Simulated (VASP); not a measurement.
# Sr6Ti5CoO18 (a cell with a defect) in VASP: a series of runs, part 2 of 2

VASP 6.6.1. The steps go on from the part before.

### Step 3. Single point, PBEsol+U, collinear spin, ferromagnetic start

INCAR

```
PREC     = Accurate       # precision mode
ENCUT    = 450            # plane-wave cutoff, eV
EDIFF    = 1E-5           # SCF threshold, eV
ISMEAR   = 0              # smearing method
SIGMA    = 0.03           # smearing width, eV
LREAL    = Auto         
LASPH    = True           # aspherical terms in the spheres
NELM     = 120            # most SCF steps
ALGO     = Normal         # electronic algorithm
ISIF     = 2              # what is computed and relaxed
LWAVE    = False          # write WAVECAR
LCHARG   = False          # write CHGCAR
ISPIN    = 2              # spin polarisation
MAGMOM   = 1 0 0 0 0 0 0 0 0 0 0 0 0 0 0 0 0 0 0 0 0 0 0 0 0 0 0 0 0 0 # initial moments
LORBIT   = 11             # projections on sites
LMAXMIX  = 4              # l up to which the mixer works
LDAU     = True           # DFT+U
LDAUTYPE = 2            
LDAUL    = 2 -1 -1 -1     # shell
LDAUU    = 4 0 0 0        # U, eV
LDAUJ    = 0 0 0 0      
LDAUPRINT= 1            
GGA      = PS             # functional
ISYM     = 0            
KPAR     = 4
```

KPOINTS

```
Automatic mesh
0
Gamma
  2 4 2
```

POSCAR

```
Sr6Ti5CoO18                             
1.0
   11.7100917069      0.0000000000      0.0000000000
    3.9033639023      3.9033639023      0.0000000000
    0.0000000000      0.0000000000      7.8067278046
  Co              Sr              Ti              O             
     1     6     5    18
Direct
     0.0009665880972957    0.9967730571197215    0.9993544998191374
     0.0001631012730696    0.4969337166331909    0.2445243978407552
     0.0005768343295301    0.4968650706501256    0.7544643641098837
     0.3291780438085860    0.4987747461399090    0.2468152198838945
     0.3266164861650537    0.5026783802618365    0.7525467816595849
     0.6718253333155688    0.4836157847535651    0.2463941835354863
     0.6733727302962805    0.4820088499391020    0.7523651409510305
     0.0000008730506709    0.9907502013130451    0.4966356622180302
     0.3314249962452164    0.9937730088615979    0.9994967769557228
     0.3338536842667613    0.9885758400138642    0.4997684224012616
     0.6696774903091925    0.9856113476398612    0.9992255407709427
     0.6660350077825637    0.9900061123207967    0.4996328094749085
     0.0013079279219485    0.0023073236844140    0.2457700378159023
     0.0014873387713254    0.0003962322053567    0.7581258417370482
     0.3321571124784504    0.0070663178304823    0.2494140002529537
     0.3324014713115156    0.0075045941395306    0.7520411469811058
     0.6695524746435725    0.0013669747176106    0.2492243046889317
     0.6703050833137063    0.0010262854453660    0.7519542425461585
     0.1634959849083984    0.0006223818628845    0.0008465044304018
     0.1671755673299211    0.0039982742980592    0.5016729566517745
     0.5018487421131084    0.0009421770642107    0.0009199512646884
     0.5002545568220353    0.0058348650030184    0.5007878325200167
     0.8402583730634929    0.9994445064812658    0.0016373194672961
     0.8340492778224725    0.0058314923232812    0.5001396233710648
     0.8383141424961446    0.4887447102356813    0.0001752500107640
     0.8347257759799480    0.5029445075286245    0.5010564946781190
     0.1620987621294031    0.5156087199078518    0.0007456332229394
     0.1680599790069193    0.5048096283898220    0.5007630989929377
     0.5001024928808994    0.5035583715952116    0.0003890374384230
     0.5017307680669444    0.5038575216407227    0.5004749243088442
```

Potentials or basis: VASP PAW PBE potentials, release 64 (Co, Sr_sv, Ti_sv, O).

Launch:

```console
$ cat potpaw_PBE.64/Co/POTCAR potpaw_PBE.64/Sr_sv/POTCAR potpaw_PBE.64/Ti_sv/POTCAR potpaw_PBE.64/O/POTCAR > POTCAR
$ mpirun -np 8 vasp_std > vasp.out
```

Wall time 8.4 min (8 MPI ranks of AMD EPYC 9R45 (Zen 5), shared host); peak memory 0.65 GiB.

It converged, with:

```
Free energy                                           : -241.2752 eV
Largest force                                         : 0.131 eV/Å
Band gap on the k mesh                                : 0.64 eV, indirect (least direct gap 0.73 eV)
Net moment                                            : 1.00 μB per cell
Site moments                                          : Co +1.05; Sr +0.00; Ti -0.01, +0.00; O -0.00, +0.00, -0.01, -0.02 μB
Valence electrons inside the program's atomic spheres : Co 8.28; Sr 7.96; Ti 10.31, 10.30, 10.34; O 5.00, 4.99, 5.04, 5.01, 5.03
```

Forces in eV/Å, atoms in the order of the input:
```
Co  -0.077 -0.034 -0.044
Sr   0.018  0.007 -0.070
Sr   0.002  0.012  0.063
Sr  -0.002 -0.019 -0.043
Sr   0.019 -0.034  0.040
Sr  -0.005  0.014 -0.037
Sr  -0.015  0.005  0.043
Ti   0.008 -0.007 -0.013
Ti  -0.042  0.029  0.001
Ti   0.046 -0.038 -0.002
Ti   0.010 -0.028  0.016
Ti  -0.013  0.037 -0.007
O    0.041  0.041 -0.095
O    0.023  0.056  0.116
O   -0.003  0.008  0.040
O   -0.013  0.005 -0.041
O    0.017 -0.013  0.044
O    0.003  0.002 -0.046
O    0.079 -0.037 -0.004
O   -0.034  0.016 -0.006
O    0.009 -0.009 -0.011
O    0.015 -0.002  0.000
O   -0.059 -0.016 -0.006
O    0.040 -0.026  0.014
O   -0.031  0.087  0.018
O    0.016 -0.044  0.005
O   -0.010 -0.078  0.020
O   -0.026  0.042 -0.008
O   -0.010  0.015  0.006
O   -0.006  0.008  0.004
```

Levels at points of the mesh, in eV from the valence-band top:
Spin up:
```tsv
k point	band 117	band 118	band 119	band 120	band 121	band 122
(0.00, 0.00, 0.00)	-0.38	-0.27	-0.22	0.65	1.04	2.05
(0.50, 0.00, 0.00)	-0.04	-0.01	0.00	0.75	1.43	2.31
(0.00, 0.50, 0.00)	-0.37	-0.29	-0.10	0.65	1.38	2.28
(0.50, 0.50, 0.00)	-0.36	-0.28	-0.12	0.66	1.37	2.27
(0.00, 0.00, 0.50)	-0.44	-0.39	-0.34	1.04	1.40	2.06
(0.50, 0.00, 0.50)	-0.62	-0.06	-0.03	1.42	1.51	2.66
(0.00, 0.50, 0.50)	-0.63	-0.56	-0.53	1.28	1.50	2.89
(0.50, 0.50, 0.50)	-0.63	-0.55	-0.54	1.29	1.48	2.87
```
Spin down:
```tsv
k point	band 116	band 117	band 118	band 119	band 120	band 121
(0.00, 0.00, 0.00)	-0.39	-0.26	-0.18	0.95	1.46	1.83
(0.50, 0.00, 0.00)	-0.01	-0.01	0.00	1.09	1.52	2.15
(0.00, 0.50, 0.00)	-0.37	-0.26	-0.09	0.98	1.49	2.20
(0.50, 0.50, 0.00)	-0.36	-0.26	-0.09	0.99	1.50	2.19
(0.00, 0.00, 0.50)	-0.43	-0.38	-0.35	1.17	1.83	2.06
(0.50, 0.00, 0.50)	-0.59	-0.05	-0.05	1.14	2.13	2.19
(0.00, 0.50, 0.50)	-0.57	-0.51	-0.48	1.09	2.04	2.28
(0.50, 0.50, 0.50)	-0.58	-0.52	-0.48	1.09	2.08	2.23
```

Eigenvalues of the final occupation matrices:
```tsv
site	spin	trace	eigenvalues
site 1 d	1	4.10	0.57 0.58 0.98 0.98 0.99
site 1 d	2	3.06	0.21 0.44 0.45 0.98 0.98
```

Caveat: the PAW data sets were made with another functional, which shifts forces and pressure a little.

### Step 4. Single point, PBEsol+U, collinear spin, ferromagnetic start

Edit INCAR of step 3 so:

```diff
@@ -15,2 +15,3 @@
 LORBIT   = 11             # projections on sites
+NUPDOWN  = 1              # fixed moment
 LMAXMIX  = 4              # l up to which the mixer works
@@ -19,3 +20,3 @@
 LDAUL    = 2 -1 -1 -1     # shell
-LDAUU    = 4 0 0 0        # U, eV
+LDAUU    = 6 0 0 0        # U, eV
 LDAUJ    = 0 0 0 0
```

KPOINTS is that of step 3.

POSCAR is that of step 3.

Launch:

```console
$ cat potpaw_PBE.64/Co/POTCAR potpaw_PBE.64/Sr_sv/POTCAR potpaw_PBE.64/Ti_sv/POTCAR potpaw_PBE.64/O/POTCAR > POTCAR
$ mpirun -np 8 vasp_std > vasp.out
```

Wall time 8.7 min (8 MPI ranks of AMD EPYC 9R45 (Zen 5), shared host); peak memory 0.65 GiB.

The run converged. Its results:

```
Free energy                                           : -240.1014 eV
Largest force                                         : 0.152 eV/Å
Net moment                                            : 1.00 μB per cell
Site moments                                          : Co +1.38; Sr +0.00; Ti -0.01, +0.00; O -0.04, -0.05, -0.00, -0.02, +0.00, -0.06 μB
Valence electrons inside the program's atomic spheres : Co 8.29; Sr 7.96; Ti 10.31, 10.30, 10.34; O 5.00, 4.99, 5.04, 5.01, 5.03
```

Forces in eV/Å, atoms in the order of the input:
```
Co  -0.065 -0.031 -0.010
Sr   0.016  0.005 -0.045
Sr   0.002  0.013  0.037
Sr  -0.011 -0.009 -0.028
Sr   0.009 -0.024  0.025
Sr   0.003  0.003 -0.022
Sr  -0.006 -0.008  0.029
Ti  -0.016 -0.024 -0.025
Ti  -0.055  0.009 -0.005
Ti   0.036 -0.027  0.001
Ti   0.002 -0.031  0.009
Ti   0.001  0.027 -0.002
O    0.045  0.045  0.029
O    0.023  0.053 -0.008
O    0.003  0.004  0.020
O   -0.006 -0.001 -0.023
O    0.009 -0.008  0.023
O   -0.008  0.007 -0.029
O    0.147 -0.039 -0.004
O   -0.016  0.012 -0.006
O    0.012 -0.005 -0.011
O    0.015 -0.001 -0.002
O   -0.119  0.003 -0.007
O    0.025 -0.019  0.012
O   -0.032  0.142  0.018
O    0.012 -0.030  0.005
O    0.008 -0.121  0.018
O   -0.019  0.027 -0.009
O   -0.006  0.018  0.007
O   -0.006  0.010  0.003
```

Eigenvalues of the final occupation matrices:
```
    site  spin  trace               eigenvalues
site 1 d     1   4.27  0.64 0.65 0.99 0.99 0.99
site 1 d     2   2.91  0.13 0.39 0.40 0.99 0.99
```

Caveat: the k mesh is coarse (spacing up to 0.40 Å⁻¹), so the values aren't converged; the PAW data sets were made with another functional, which shifts forces and pressure a little; the total moment is fixed, so each spin has its own Fermi level.

### Step 5. Single point, PBEsol+U, collinear spin, ferromagnetic start

Edit INCAR of step 4 so:

```diff
@@ -20,3 +20,3 @@
 LDAUL    = 2 -1 -1 -1     # shell
-LDAUU    = 6 0 0 0        # U, eV
+LDAUU    = 4 0 0 0        # U, eV
 LDAUJ    = 0 0 0 0      
@@ -25,2 +25,2 @@
 ISYM     = 0            
-KPAR     = 4
+KPAR     = 8
```

KPOINTS

```
Automatic mesh
0
Gamma
  3 5 3
```

POSCAR is that of step 4.

Launch:

```console
$ cat potpaw_PBE.64/Co/POTCAR potpaw_PBE.64/Sr_sv/POTCAR potpaw_PBE.64/Ti_sv/POTCAR potpaw_PBE.64/O/POTCAR > POTCAR
$ mpirun -np 8 vasp_std > vasp.out
```

Wall time 14 min (8 MPI ranks of AMD EPYC 9R45 (Zen 5), shared host); peak memory 1.4 GiB.

Results (log left out):

| Property | Result |
| --- | --- |
| Free energy | -241.3199 eV |
| Largest force | 0.117 eV/Å |
| Net moment | 1.00 μB per cell |
| Site moments | Co +1.06; Sr +0.00; Ti -0.01, +0.00; O -0.01, -0.00, +0.00, -0.02 μB |
| Valence electrons inside the program's atomic spheres | Co 8.28; Sr 7.96; Ti 10.31, 10.30, 10.34; O 5.00, 4.99, 5.04, 5.01, 5.03 |

Forces in eV/Å, atoms in the order of the input:
```
Co  -0.045  0.004 -0.028
Sr   0.021  0.008 -0.072
Sr   0.005  0.014  0.065
Sr  -0.002 -0.020 -0.044
Sr   0.019 -0.035  0.041
Sr  -0.004  0.016 -0.038
Sr  -0.013  0.007  0.045
Ti   0.063  0.035  0.006
Ti  -0.002  0.082  0.003
Ti   0.091 -0.006  0.000
Ti   0.054 -0.006  0.018
Ti   0.027  0.072 -0.006
O    0.015  0.019 -0.056
O   -0.001  0.035  0.049
O   -0.024 -0.013  0.044
O   -0.034 -0.016 -0.047
O   -0.004 -0.030  0.046
O   -0.018 -0.014 -0.050
O    0.059 -0.040 -0.004
O   -0.058  0.013 -0.007
O   -0.006 -0.014 -0.012
O    0.000 -0.005  0.000
O   -0.073 -0.016 -0.006
O    0.027 -0.027  0.012
O   -0.035  0.088  0.018
O    0.009 -0.063  0.004
O   -0.012 -0.115  0.020
O   -0.032  0.029 -0.010
O   -0.013  0.001  0.007
O   -0.013 -0.004  0.004
```

Eigenvalues of the final occupation matrices:
| site | spin | trace | eigenvalues |
| --- | --- | --- | --- |
| site 1 d | 1 | 4.11 | 0.57 0.59 0.98 0.98 0.99 |
| site 1 d | 2 | 3.06 | 0.20 0.44 0.45 0.98 0.98 |

Caveat: the PAW data sets were made with another functional, which shifts forces and pressure a little; the total moment is fixed, so each spin has its own Fermi level. The state reached can hang on the start; a lower one may exist.

### Step 6. Single point, PBEsol+U, collinear spin, ferromagnetic start

Edit INCAR of step 5 so:

```diff
@@ -13,5 +13,5 @@
 ISPIN    = 2              # spin polarisation
-MAGMOM   = 1 0 0 0 0 0 0 0 0 0 0 0 0 0 0 0 0 0 0 0 0 0 0 0 0 0 0 0 0 0 # initial moments
+MAGMOM   = 5 0 0 0 0 0 0 0 0 0 0 0 0 0 0 0 0 0 0 0 0 0 0 0 0 0 0 0 0 0 # initial moments
 LORBIT   = 11             # projections on sites
-NUPDOWN  = 1              # fixed moment
+NUPDOWN  = 5              # fixed moment
 LMAXMIX  = 4              # l up to which the mixer works
@@ -25,2 +25,2 @@
 ISYM     = 0            
-KPAR     = 8
+KPAR     = 4
```

KPOINTS

```
Automatic mesh
0
Gamma
  2 4 2
```

POSCAR is that of step 5.

Potentials or basis: VASP PAW PBE potentials, release 64 (Co, Sr_sv, Ti_sv, O).

Launch:

```console
$ cat potpaw_PBE.64/Co/POTCAR potpaw_PBE.64/Sr_sv/POTCAR potpaw_PBE.64/Ti_sv/POTCAR potpaw_PBE.64/O/POTCAR > POTCAR
$ mpirun -np 8 vasp_std > vasp.out
```

It took 5.7 min on 8 MPI ranks of AMD EPYC 9R45 (Zen 5), shared host; peak memory 0.63 GiB.

The run converged. Its results:

```
Free energy                                           : -240.7095 eV
Largest force                                         : 1.144 eV/Å
Net moment                                            : 5.00 μB per cell
Site moments                                          : Co +3.33; Sr +0.00; Ti +0.04, +0.03, +0.00, -0.00; O +0.17, +0.23, +0.01, +0.16, +0.02, +0.24 μB
Valence electrons inside the program's atomic spheres : Co 8.13; Sr 7.96; Ti 10.32, 10.31, 10.34; O 5.02, 5.01, 5.04, 5.03
```

Forces in eV/Å, atoms in the order of the input:
```
Co  -0.483 -0.408 -0.246
Sr  -0.008 -0.021  0.041
Sr  -0.023 -0.015 -0.052
Sr   0.028 -0.031 -0.012
Sr   0.061 -0.057  0.008
Sr  -0.021  0.044 -0.004
Sr  -0.042  0.046  0.011
Ti   0.043  0.018 -0.039
Ti  -0.069 -0.074  0.011
Ti   0.005 -0.040 -0.025
Ti  -0.084 -0.035  0.027
Ti  -0.007  0.009 -0.033
O    0.082  0.075  0.981
O    0.069  0.101 -0.983
O   -0.012  0.051  0.095
O   -0.027  0.057 -0.076
O    0.052 -0.029  0.102
O    0.051 -0.018 -0.081
O    1.140  0.090  0.032
O    0.032  0.008  0.008
O    0.003  0.021 -0.007
O    0.013 -0.002  0.009
O   -0.988  0.067  0.036
O   -0.015 -0.014  0.032
O    0.108  1.134  0.053
O    0.007  0.006  0.019
O    0.078 -0.995  0.062
O   -0.016  0.000  0.009
O    0.030  0.005  0.010
O   -0.005  0.006  0.012
```

Eigenvalues of the final occupation matrices:
```tsv
site	spin	trace	eigenvalues
site 1 d	1	5.15	0.99 0.99 0.99 1.09 1.09
site 1 d	2	1.82	0.26 0.28 0.28 0.49 0.50
```

Caveat: the k mesh is coarse (spacing up to 0.40 Å⁻¹), so the values aren't converged; the PAW data sets were made with another functional, which shifts forces and pressure a little; the total moment is fixed, so each spin has its own Fermi level. The state reached can hang on the start; a lower one may exist.

### Step 7. Overview

| task | U | fixed moment (μB) | cell | k mesh | mesh quality | moment (μB) | largest force (eV/Å) |
| --- | --- | --- | --- | --- | --- | --- | --- |
| relaxation of the atoms | Co d U = 4 eV | 1 | atoms relaxed from: atoms moved at random, drawn with an rms of 0.05 Å | 2 × 4 × 2 | coarse | 1.00 | 0.02 |
| single point | Co d U = 4 eV | - | as given | 2 × 4 × 2 | not flagged | 1.00 | 0.13 |
| single point | Co d U = 6 eV | 1 | as given | 2 × 4 × 2 | coarse | 1.00 | 0.15 |
| single point | Co d U = 4 eV | 1 | as given | 3 × 5 × 3 | not flagged | 1.00 | 0.12 |
| single point | Co d U = 4 eV | 5 | as given | 2 × 4 × 2 | coarse | 5.00 | 1.14 |

Alike in all rows: level PBEsol+U; potentials or basis VASP PAW PBE potentials, release 64 (Co, Sr_sv, Ti_sv, O); spin collinear, ferromagnetic start; cutoff (eV) 450; smearing gaussian 0.03 eV.

Caveats: some runs use coarse meshes; the PAW data sets were made with another functional, which shifts forces and pressure a little; the total moment is fixed, so each spin has its own Fermi level (some runs).

Absolute energies hang on the potentials; compare differences alone.
